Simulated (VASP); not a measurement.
# LaSb (Fm-3m) in VASP: a series of runs

LaSb is run at these levels: PBEsol; tasks: relaxation of cell and atoms.

Program: VASP 6.6.1. These are calculated values, not measurements. Logs are shortened: lines on timing, memory, paths and dates and some standing lists are left out, and cuts for length are marked.

## Step 1: The cell of the first run

The structure is cubic, space group Fm-3m (No. 225). Conventional cell: a = 6.453 Å, b = 6.453 Å, c = 6.453 Å, α = 90.00°, β = 90.00°, γ = 90.00°. Within 4.2 Å of La (site symmetry m-3m) lie 6 Sb at 3.23 Å. Sb (site symmetry m-3m) has 6 La at 3.23 Å within 4.2 Å.

## Step 2: Relaxation of cell and atoms, PBEsol, target pressure 2 GPa, at which the enthalpy is minimised

INCAR reads:

```
SYSTEM = LaSb
ALGO = Normal
EDIFF = 1E-6
EDIFFG = -0.002
ENCUT = 600
GGA = PS
IBRION = 2
ISIF = 3
ISMEAR = -1
LASPH = .TRUE.
LCHARG = .FALSE.
LREAL = .FALSE.
LWAVE = .FALSE.
NELM = 100
NSW = 100
PREC = Accurate
PSTRESS = 20.0
SIGMA = 0.05
```

KPOINTS reads:

```
k-points
0
G
  12 12 12
  0 0 0
```

POSCAR reads:

```
LaSb
1.0
    0.0000000000      3.2265567033      3.2265567033
    3.2265567033      0.0000000000      3.2265567033
    3.2265567033      3.2265567033      0.0000000000
La Sb
1 1
Direct
    0.0000000000      0.0000000000      0.0000000000
    0.5000000000      0.5000000000      0.5000000000
```

Potentials or basis: VASP PAW PBE potentials, release 64 (La, Sb).

The run is started by

```bash
> cat potpaw_PBE.64/La/POTCAR potpaw_PBE.64/Sb/POTCAR > POTCAR
> mpirun -np 1 vasp_std > vasp.out
```

OUTCAR:

```text
SYSTEM = LaSb
   EDIFF = 1E-6
   EDIFFG = -0.002
   ENCUT = 600
   GGA = PS
   IBRION = 2
   ISIF = 3
   ISMEAR = -1
   LASPH = .TRUE.
   LREAL = .FALSE.
   NELM = 100
   NSW = 100
   PREC = Accurate
   PSTRESS = 20.0

 ion  position               nearest neighbor table
   1  0.000  0.000  0.000-   2 3.23   2 3.23   2 3.23   2 3.23   2 3.23   2 3.23
   2  0.500  0.500  0.500-   1 3.23   1 3.23   1 3.23   1 3.23   1 3.23   1 3.23

  LATTYP: Found a face centered cubic cell.
 ALAT       =     6.4531134066

  Lattice vectors:

 A1 = (   0.0000000000,   3.2265567033,   3.2265567033)
 A2 = (   3.2265567033,   0.0000000000,   3.2265567033)
 A3 = (   3.2265567033,   3.2265567033,   0.0000000000)

Analysis of symmetry for initial positions (statically):
=====================================================================
 Subroutine PRICEL returns:
 Original cell was already a primitive cell.

 Routine SETGRP: Setting up the symmetry group for a
 face centered cubic supercell.

 Subroutine GETGRP returns: Found 48 space group operations
 (whereof 48 operations were pure point group operations)
 out of a pool of 48 trial point group operations.

The static configuration has the point symmetry O_h .

Analysis of symmetry for dynamics (positions and initial velocities):
=====================================================================
 Subroutine PRICEL returns:
 Original cell was already a primitive cell.

 Routine SETGRP: Setting up the symmetry group for a
 face centered cubic supercell.

 Subroutine GETGRP returns: Found 48 space group operations
 (whereof 48 operations were pure point group operations)
 out of a pool of 48 trial point group operations.

The dynamic configuration has the point symmetry O_h .

 Subroutine INISYM returns: Found 48 space group operations
 (whereof 48 operations are pure point group operations),
 and found     1 'primitive' translations

----------------------------------------------------------------------------------------

                                     Primitive cell

  volume of cell :      67.1812

  direct lattice vectors                    reciprocal lattice vectors
     0.000000000  3.226556703  3.226556703    -0.154963959  0.154963959  0.154963959
     3.226556703  0.000000000  3.226556703     0.154963959 -0.154963959  0.154963959
     3.226556703  3.226556703  0.000000000     0.154963959  0.154963959 -0.154963959

  length of vectors
     4.563040250  4.563040250  4.563040250     0.268405450  0.268405450  0.268405450

  position of ions in fractional coordinates (direct lattice)
     0.000000000  0.000000000  0.000000000
     0.500000000  0.500000000  0.500000000

  ion indices of the primitive-cell ions
   primitive index   ion index
                 1           1
                 2           2

----------------------------------------------------------------------------------------

 KPOINTS: k-points

Automatic generation of k-mesh.
 Grid dimensions read from file:
 generate k-points for:   12   12   12

 Generating k-lattice:

  Cartesian coordinates                     Fractional coordinates (reciprocal lattice)
    -0.012913663  0.012913663  0.012913663     0.083333333  0.000000000  0.000000000
     0.012913663 -0.012913663  0.012913663     0.000000000  0.083333333  0.000000000
     0.012913663  0.012913663 -0.012913663     0.000000000  0.000000000  0.083333333

  Length of vectors
     0.022367121  0.022367121  0.022367121

  Shift w.r.t. Gamma in fractional coordinates (k-lattice)
     0.000000000  0.000000000  0.000000000

 Subroutine IBZKPT returns following result:
 ===========================================

 Found     72 irreducible k-points:

 Following reciprocal coordinates:
            Coordinates               Weight
  0.000000  0.000000  0.000000      1.000000
  0.083333  0.000000  0.000000      8.000000
  0.166667  0.000000  0.000000      8.000000
  0.250000  0.000000  0.000000      8.000000
  0.333333  0.000000  0.000000      8.000000
  0.416667  0.000000  0.000000      8.000000
[... 16 lines left out ...]
  0.500000  0.166667  0.000000     24.000000
 -0.416667  0.166667  0.000000     24.000000
 [... further k-points ...]
   k-points           NKPTS =     72   k-points in BZ     NKDIM =     72   number of bands    NBANDS=     12
   number of dos      NEDOS =    301   number of ions     NIONS =      2
   total plane-waves  NPLWV =  46656
   dimension x,y,z NGX =    36 NGY =   36 NGZ =   36
   dimension x,y,z NGXF=    72 NGYF=   72 NGZF=   72
   ions per type =               1   1
   NGX,Y,Z   is equivalent  to a cutoff of  13.12, 13.12, 13.12 a.u.
   NGXF,Y,Z  is equivalent  to a cutoff of  26.23, 26.23, 26.23 a.u.
 SYSTEM =  LaSb
   PREC   = accura    normal or accurate (medium, high low for compatibility)
   ISTART =      0    job   : 0-new  1-cont  2-samecut
   ICHARG =      2    charge: 1-file 2-atom 10-const
   ISPIN  =      1    spin polarized calculation?
   LNONCOLLINEAR =      F non collinear calculations
   LSORBIT =      F    spin-orbit coupling
   LASPH  =      T    aspherical Exc in radial PAW
   ENCUT  =  600.0 eV  44.10 Ry    6.64 a.u.   9.11  9.11  9.11*2*pi/ulx,y,z
   NELM   =    100;   NELMIN=  2; NELMDL= -5     # of ELM steps
   EDIFF  = 0.1E-05   stopping-criterion for ELM
   LREAL  =      F    real-space projection
   EDIFFG = -.2E-02   stopping-criterion for IOM
   NSW    =    100    number of steps for IOM
   IBRION =      2    ionic relax: 0-MD 1-quasi-New 2-CG
   NFREE  =      1    steps in history (QN), initial steepest desc. (CG)
   ISIF   =      3    stress and relaxation
   ISYM   =      2    0-nonsym 1-usesym 2-fastsym
   POTIM  = 0.5000    time-step for ionic-motion
   TEBEG  =    0.0;   TEEND  =   0.0 temperature during run
   PSTRESS=   20.0 pullay stress
   NELECT =      16.0000    total number of electrons
   NUPDOWN=      -1.0000    fix difference up-down
   EMIN   =  10.00;   EMAX   =-10.00  energy-range for DOS
   EFERMI =   0.00;   METHOD = LEGACY
   ISMEAR =    -1;   SIGMA  =   0.05  broadening in eV -4-tet -1-fermi 0-gaus
   EFERMI_NEDOS =   21; number of points for ismear=-14 and -15
   IALGO  =     38    algorithm
   IMIX   =      4    mixing-type and parameters
     AMIX     =   0.40;   BMIX     =  1.00
     AMIX_MAG =   1.60;   BMIX_MAG =  1.00
  volume/ion in A,a.u.               =      33.59       226.68
  Fermi-wavevector in a.u.,A,eV,Ry     =   1.014765  1.917628 14.010575  1.029748
  Thomas-Fermi vector in A             =   2.148012
   LORBIT       =      0    0 simple, 1 ext, 2 COOP (PROOUT), +10 PAW based schemes
   GGA     = PS    functional components
   LHFCALC =     F    Hartree Fock is set to
   AEXX    =    0.0000 exact exchange contribution
   IVDW    =     0    specifies the selected vdW correction
   LEPSILON=     F    determine dielectric tensor
   LRPA    =     F    only Hartree local field effects (RPA)
 conjugate gradient relaxation of ions
 non-spin polarized calculation
  energy-cutoff  :      600.00
  volume of cell :       67.18
 maximum number of plane-waves:      2272
   NGX = 19   NGY = 19   NGZ = 19

--------------------------------------- Ionic step        1  -------------------------------------------

 number of electron      15.9999999 magnetization

 Free energy of the ion-electron system (eV)
  ---------------------------------------------------
  ext. energy  EPLUGINS =         0.00000000
  ---------------------------------------------------
  free energy    TOTEN  =       -12.41317134 eV

  energy without entropy =      -12.41103624  energy(sigma->0) =      -12.41210379

------------------------ aborting loop because EDIFF is reached ----------------------------------------

  FORCE on cell =-STRESS in cart. coord.  units (eV):
  Direction    XX          YY          ZZ          XY          YZ          ZX
  --------------------------------------------------------------------------------------
  -------------------------------------------------------------------------------------
  Total       -0.0164935     -0.0164935     -0.0164935      0.0000000     -0.0000000      0.0000000
  in kB       -0.3933467     -0.3933467     -0.3933467      0.0000000     -0.0000000      0.0000000
  external PRESSURE =     -20.3933467 kB  Pullay stress =      20.0000000 kB
[... 61 lines left out ...]
  enthalpy is  TOTEN    =       -11.5775067935 eV   P V=        0.7877932710

--------------------------------------- Ionic step        3  -------------------------------------------

 number of electron      16.0000000 magnetization

 Free energy of the ion-electron system (eV)
  ---------------------------------------------------
  ext. energy  EPLUGINS =         0.00000000
  ---------------------------------------------------
  free energy    TOTEN  =       -12.40016678 eV

  energy without entropy =      -12.39793780  energy(sigma->0) =      -12.39905229

 E-fermi :   7.0687     XC(G=0):  -9.7460

 val. band max:        7.0354908395   @ k =   0.0833   0.0000   0.0000
 cond. band min:       7.1276576211   @ k =   0.0833   0.0833   0.0000
 fundamental gap:      0.0921667816
 Fermi energy:         7.0686549297

 k-point     1 :       0.0000    0.0000    0.0000
  band No.  band energies     occupation
      1     -25.2686      2.00000
      2      -8.9033      2.00000
      3      -8.9033      2.00000
      4      -8.9033      2.00000
      5      -2.0262      2.00000
      6       7.3198      0.01309
      7       7.3198      0.01309
      8       7.3198      0.01309
      9       8.2912      0.00000
     10       8.2912      0.00000
     11       8.2912      0.00000
     12       9.0893      0.00000
[... 331 lines left out ...]
 k-point    24 :      -0.4167    0.1667    0.0000
  band No.  band energies     occupation
      1     -25.2414      2.00000
      2      -9.2829      2.00000
      3      -8.9909      2.00000
      4      -8.9330      2.00000
      5      -0.7136      2.00000
      6       4.0523      2.00000
      7       5.4603      2.00000
      8       5.4837      2.00000
      9       9.0013      0.00000
     10       9.2433      0.00000
     11       9.3106      0.00000
     12       9.5402      0.00000

 [... further k-points ...]

------------------------ aborting loop because EDIFF is reached ----------------------------------------

  FORCE on cell =-STRESS in cart. coord.  units (eV):
  Direction    XX          YY          ZZ          XY          YZ          ZX
  --------------------------------------------------------------------------------------
  -------------------------------------------------------------------------------------
  Total        0.8089171      0.8089171      0.8089171     -0.0000000      0.0000000     -0.0000000
  in kB       19.9435495     19.9435495     19.9435495     -0.0000000      0.0000000     -0.0000000
  external PRESSURE =      -0.0564505 kB  Pullay stress =      20.0000000 kB
[... 17 lines left out ...]
  FREE ENERGIE OF THE ION-ELECTRON SYSTEM (eV)
  ---------------------------------------------------
  free  energy   TOTEN  =       -12.4001667832 eV

  energy  without entropy=      -12.3979378042  energy(sigma->0) =      -12.39905229

  enthalpy is  TOTEN    =       -11.5889600145 eV   P V=        0.8112067688

 reached required accuracy - stopping structural energy minimisation
```

It took 3.7 min on 1 thread of Intel Xeon Platinum 8259CL at 2.50GHz (Skylake/Cascade Lake), shared host; peak memory 0.29 GiB.

What came out:

* Free energy: -12.4002 eV
* Relaxed volume: 32.49 Å³/atom
* Relaxed cell: a = 4.513 Å, b = 4.513 Å, c = 4.513 Å, α = 60.00°, β = 60.00°, γ = 60.00°
* Space group after relaxing (to 0.1 Å): Fm-3m (No. 225)
* Energy change on relaxing (the run minimises the enthalpy): +6.5 meV/atom
* Ionic steps: 3
* Pressure after relaxing: 2.0 GPa
* Band gap on the k mesh: zero (bands 8 and 9 overlap by 0.52 eV)

The path:
```csv
step,energy change (eV),largest force (eV/Å),pressure (GPa),volume (Å³)
1,0.0000,0.0000,-0.04,67.18
2,0.0479,0.0000,4.02,63.11
3,0.0130,0.0000,1.99,64.98
```

Final structure:
```
CELL_PARAMETERS angstrom
0.00000 3.19100 3.19100
3.19100 0.00000 3.19100
3.19100 3.19100 0.00000
ATOMIC_POSITIONS crystal
La 0.00000 0.00000 0.00000
Sb 0.50000 0.50000 0.50000
```

Caveat: the cell is relaxed towards a set pressure, so the run minimises the enthalpy, not the energy; the PAW data sets were made with another functional, which shifts forces and pressure a little; spin-orbit coupling is left out, which moves the levels of the heavy elements.

## Step 3: Relaxation of cell and atoms, PBEsol, target pressure 4 GPa, at which the enthalpy is minimised

INCAR reads:

```
ALGO     = Normal         # electronic algorithm
EDIFF    = 1E-6           # SCF threshold, eV
EDIFFG   = -0.002         # ionic threshold
ENCUT    = 600            # plane-wave cutoff, eV
GGA      = PS             # functional
IBRION   = 2              # ionic algorithm
ISIF     = 3              # what is computed and relaxed
ISMEAR   = -1             # smearing method
LASPH    = True           # aspherical terms in the spheres
LCHARG   = False          # write CHGCAR
LREAL    = False          # projectors in reciprocal space
LWAVE    = False          # write WAVECAR
NELM     = 80             # most SCF steps
NSW      = 100            # ionic steps
PREC     = Accurate       # precision mode
PSTRESS  = 40.0         
SIGMA    = 0.05           # smearing width, eV
```

KPOINTS reads:

```
k-points
0
Gamma
  12 12 12
```

POSCAR is that of step 2.

Potentials or basis: VASP PAW PBE potentials, release 64 (La, Sb).

The run is started by

```bash
> cat potpaw_PBE.64/La/POTCAR potpaw_PBE.64/Sb/POTCAR > POTCAR
> mpirun -np 1 vasp_std > vasp.out
```

Wall time 5.3 min (1 thread of Intel Xeon Platinum 8259CL at 2.50GHz (Skylake/Cascade Lake), shared host); peak memory 0.29 GiB.

The run converged. Its results:

| Property | Result |
| --- | --- |
| Free energy | -12.3657 eV |
| Relaxed volume | 31.56 Å³/atom |
| Relaxed cell | a = 4.469 Å, b = 4.469 Å, c = 4.469 Å, α = 60.00°, β = 60.00°, γ = 60.00° |
| Space group after relaxing (to 0.1 Å) | Fm-3m (No. 225) |
| Energy change on relaxing (the run minimises the enthalpy) | +23.8 meV/atom |
| Ionic steps | 6 |
| Pressure after relaxing | 4.0 GPa |
| Band gap on the k mesh | zero (bands 8 and 9 overlap by 0.51 eV) |

Step by step:
| step | energy change (eV) | largest force (eV/Å) | pressure (GPa) | volume (Å³) |
| --- | --- | --- | --- | --- |
| 1 | 0.0000 | 0.0000 | -0.04 | 67.18 |
| 2 | 0.2024 | 0.0000 | 9.20 | 59.28 |
| 3 | 0.0467 | 0.0000 | 3.96 | 63.16 |
| 4 | 0.0486 | 0.0000 | 4.05 | 63.08 |
| 5 | 0.0464 | 0.0000 | 3.95 | 63.17 |
| 6 | 0.0475 | 0.0000 | 4.00 | 63.12 |

Final structure:
```
La Sb
1.0
     0.00000    3.16024    3.16024
     3.16024    0.00000    3.16024
     3.16024    3.16024    0.00000
La Sb
1 1
Direct
  0.00000 0.00000 0.00000
  0.50000 0.50000 0.50000
```

Levels at points of the mesh, in eV from the Fermi level:
```
           k point  band 6  band 7  band 8  band 9  band 10  band 11
(0.00, 0.00, 0.00)    0.27    0.27    0.27    1.22     1.22     1.22
(0.50, 0.00, 0.00)   -3.47   -1.80   -1.80    2.04     2.38     2.38
(0.50, 0.50, 0.00)   -1.46   -0.48   -0.20   -0.20     2.47     2.50
```

Caveat: the cell is relaxed towards a set pressure, so the run minimises the enthalpy, not the energy; the PAW data sets were made with another functional, which shifts forces and pressure a little; spin-orbit coupling is left out, which moves the levels of the heavy elements.

## Step 4: Relaxation of cell and atoms, PBEsol, target pressure 7 GPa, at which the enthalpy is minimised

INCAR reads:

```
PREC     = Accurate       # precision mode
ENCUT    = 600            # plane-wave cutoff, eV
EDIFF    = 1E-7           # SCF threshold, eV
ISMEAR   = -1             # smearing method
SIGMA    = 0.05           # smearing width, eV
LREAL    = F              # projectors in reciprocal space
LASPH    = T              # aspherical terms in the spheres
NELM     = 100            # most SCF steps
ALGO     = Normal         # electronic algorithm
ISIF     = 3              # what is computed and relaxed
LWAVE    = F              # write WAVECAR
LCHARG   = F              # write CHGCAR
GGA      = PS             # functional
IBRION   = 2              # ionic algorithm
NSW      = 100            # ionic steps
EDIFFG   = -0.002         # ionic threshold
PSTRESS  = 70.0
```

KPOINTS reads:

```
regular mesh
0
Gamma
  12 12 12
```

POSCAR is that of step 3.

The run is started by

```bash
> cat potpaw_PBE.64/La/POTCAR potpaw_PBE.64/Sb/POTCAR > POTCAR
> mpirun -np 1 vasp_std > vasp.out
```

It took 8.5 min on 1 thread of Intel Xeon Platinum 8259CL at 2.50GHz (Skylake/Cascade Lake), shared host; peak memory 0.29 GiB.

Results (log left out):

| Property | Result |
| --- | --- |
| Free energy | -12.2850 eV |
| Relaxed volume | 30.38 Å³/atom |
| Relaxed cell | a = 4.413 Å, b = 4.413 Å, c = 4.413 Å, α = 60.00°, β = 60.00°, γ = 60.00° |
| Space group after relaxing (to 0.1 Å) | Fm-3m (No. 225) |
| Energy change on relaxing (the run minimises the enthalpy) | +64.1 meV/atom |
| Ionic steps | 7 |
| Pressure after relaxing | 7.0 GPa |
| Band gap on the k mesh | zero (bands 8 and 9 overlap by 0.57 eV) |

The path:
```csv
step,energy change (eV),largest force (eV/Å),pressure (GPa),volume (Å³)
1,0.0000,0.0000,-0.04,67.18
2,0.6794,0.0000,19.68,53.84
3,0.1212,0.0000,6.78,60.92
4,0.1274,0.0000,6.98,60.77
5,0.1328,0.0000,7.15,60.65
6,0.1232,0.0000,6.84,60.87
7,0.1282,0.0000,7.00,60.75
```

Final structure:
```
La Sb
1.0
     0.00000    3.12019    3.12019
     3.12019    0.00000    3.12019
     3.12019    3.12019    0.00000
La Sb
1 1
Direct
  0.00000 0.00000 0.00000
  0.50000 0.50000 0.50000
```

Levels at points of the mesh, in eV from the Fermi level:
| k point | band 5 | band 6 | band 7 | band 8 | band 9 | band 10 | band 11 | band 12 |
| --- | --- | --- | --- | --- | --- | --- | --- | --- |
| (0.00, 0.00, 0.00) | -9.27 | 0.30 | 0.30 | 0.30 | 1.20 | 1.20 | 1.20 | 2.11 |
| (0.50, 0.00, 0.00) | -7.50 | -3.58 | -1.88 | -1.88 | 2.11 | 2.50 | 2.50 | 2.78 |
| (0.50, 0.50, 0.00) | -8.66 | -1.41 | -0.57 | -0.15 | -0.15 | 2.60 | 2.64 | 2.71 |

Caveat: the cell is relaxed towards a set pressure, so the run minimises the enthalpy, not the energy; the PAW data sets were made with another functional, which shifts forces and pressure a little; spin-orbit coupling is left out, which moves the levels of the heavy elements.

## Step 5: Overview

| cell | gap on the mesh (eV) | pressure (GPa) |
| --- | --- | --- |
| relaxed to 2 GPa | none | 2.0 |
| relaxed to 4 GPa | none | 4.0 |
| relaxed to 7 GPa | none | 7.0 |

Alike in all rows: task relaxation of cell and atoms; level PBEsol; potentials or basis VASP PAW PBE potentials, release 64 (La, Sb); no spin polarisation; k mesh 12 × 12 × 12; cutoff (eV) 600; smearing fermi-dirac 0.05 eV.

Caveats: the cell is relaxed towards a set pressure, so the run minimises the enthalpy, not the energy; the PAW data sets were made with another functional, which shifts forces and pressure a little; spin-orbit coupling is left out, which moves the levels of the heavy elements.

Total energies depend on the potentials used, so only differences within one code and one set of settings carry meaning.
